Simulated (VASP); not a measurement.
Crystal: BaAlSn.

```
Ba Al Sn
1.0
     4.34220   -0.14810    0.24715
    -2.29936    4.48757   -0.00575
     0.27246    0.14999    5.12730
Ba Al Sn
1 1 1
Direct
  0.66826 0.33237 0.99875
  0.99962 0.99968 0.49994
  0.33212 0.66794 0.50131
```

The cell comes from a database or a generator and needn't be the stable form of this composition.

The cell isn't the ideal one: cell sheared at random, sigma 0.06, atoms nudged by 0.01 Å.

```yaml
Program: VASP 6.6.1
Task: relaxation of the atoms
Functional: LDA
Potentials_or_basis: VASP PAW LDA potentials, release 64 (Ba_sv, Al, Sn_d)
Cutoff: 520 eV
k_mesh: 7 × 6 × 5
Occupations: methfessel-paxton, width 0.2 eV
Spin: no spin polarisation
```

At the start: pressure -0.9 GPa; volume 32.59 Å³/atom.

Where does the relaxation end?

Over 16 steps the energy falls by 23.7 meV/atom; space group P1 (No. 1, to 0.05 Å).

Step by step:
| step | energy change (eV) | largest force (eV/Å) | pressure (GPa) |
| --- | --- | --- | --- |
| 1 | 0.0000 | 0.6216 | -0.90 |
| 2 | -0.0251 | 0.2826 | -1.07 |
| 3 | -0.0294 | 0.2600 | -1.16 |
| 4 | -0.0347 | 0.1931 | -1.23 |
| 5 | -0.0408 | 0.1988 | -1.31 |
| 6 | -0.0414 | 0.2340 | -1.37 |
| 7 | -0.0468 | 0.2111 | -1.37 |
| 8 | -0.0595 | 0.1509 | -1.26 |
| 9 | -0.0685 | 0.1215 | -1.55 |
| 10 | -0.0688 | 0.1174 | -1.49 |
| 11 | -0.0706 | 0.0395 | -1.55 |
| 12 | -0.0707 | 0.0476 | -1.53 |
| 13 | -0.0710 | 0.0325 | -1.54 |
| 14 | -0.0710 | 0.0307 | -1.55 |
| 15 | -0.0712 | 0.0146 | -1.55 |
| 16 | -0.0712 | 0.0089 | -1.56 |

Final structure:
```
Ba Al Sn
1.0
     4.34220   -0.14810    0.24715
    -2.29936    4.48757   -0.00575
     0.27246    0.14999    5.12730
Ba Al Sn
1 1 1
Direct
  0.66327 0.33292 0.99498
  0.00677 0.00468 0.54352
  0.32997 0.66240 0.46150
```

Timing: the LDA relaxation behind this (3 atoms in its input) needed 16 min of wall time on one MPI rank of Intel Xeon Platinum 8559C (Emerald Rapids). Launch command: `mpirun -np 1 vasp_std > vasp.out`. The host was shared with other jobs, which can slow a run.
